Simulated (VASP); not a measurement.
Here is a VASP 6.6.1 calculation.

POSCAR

```
MgB2
1.0
    3.0850000000      0.0000000000      0.0000000000
   -1.5425000000      2.6716883707      0.0000000000
    0.0000000000      0.0000000000      3.5230000000
Mg B
1 2
Direct
    0.0000000000      0.0000000000      0.0000000000
    0.3333333333      0.6666666667      0.5000000000
    0.6666666667      0.3333333333      0.5000000000
```

INCAR.step1

```
  PREC = Accurate
  ENCUT = 600
  ISMEAR = 0
  SIGMA = 0.1
  LREAL = F
  LASPH = T
  NELM = 100
  GGA = PE
  ALGO = Normal
  EDIFF = 1E-4
  LWAVE = T
  LCHARG = F
```

INCAR.step2

```
  PREC = Accurate
  ENCUT = 600
  EDIFF = 1E-6
  ISMEAR = 0
  SIGMA = 0.1
  LREAL = F
  LASPH = T
  NELM = 100
  ALGO = Normal
  ISIF = 3
  LWAVE = F
  LCHARG = F
  METAGGA = R2SCAN
  LMIXTAU = T
  IBRION = 2
  NSW = 80
  EDIFFG = -0.05
  PSTRESS = 61.5
  ISTART = 1
```

KPOINTS

```
Automatic mesh
0
Gamma
  9 9 6
```

Potentials or basis: VASP PAW PBE potentials, release 64 (Mg, B).

The run is started by

```bash
$ cat potpaw_PBE.64/Mg/POTCAR potpaw_PBE.64/B/POTCAR > POTCAR
$ cp INCAR.step1 INCAR
$ mpirun -np 1 vasp_std > vasp.out
$ cp INCAR.step2 INCAR
$ mpirun -np 1 vasp_std > vasp.out
```

Estimate the relaxed volume.

9.17 Å³/atom.

What does it give for the space group after relaxing (to 0.05 Å)?

P6/mmm (No. 191).

The path:
```tsv
step	energy change (eV)	largest force (eV/Å)	pressure (GPa)	volume (Å³)
1	0.0000	0.0000	-2.64	29.04
2	0.0519	0.0000	10.99	26.86
3	0.0141	0.0000	6.05	27.56
4	0.0151	0.0000	6.15	27.51
```

Caveat: the cell is relaxed towards a set pressure, so the enthalpy falls and the energy may rise; the PAW data sets were made with another functional, which shifts forces and pressure a little; the relaxation stopped at a loose force limit of 0.05 eV/Å, so its end isn't a converged minimum.

The r2SCAN cell relaxation behind this (3 atoms in its input) took 3.7 min of wall time on one MPI rank of Intel Xeon Platinum 8259CL (Skylake/Cascade Lake). The host was shared with other jobs.
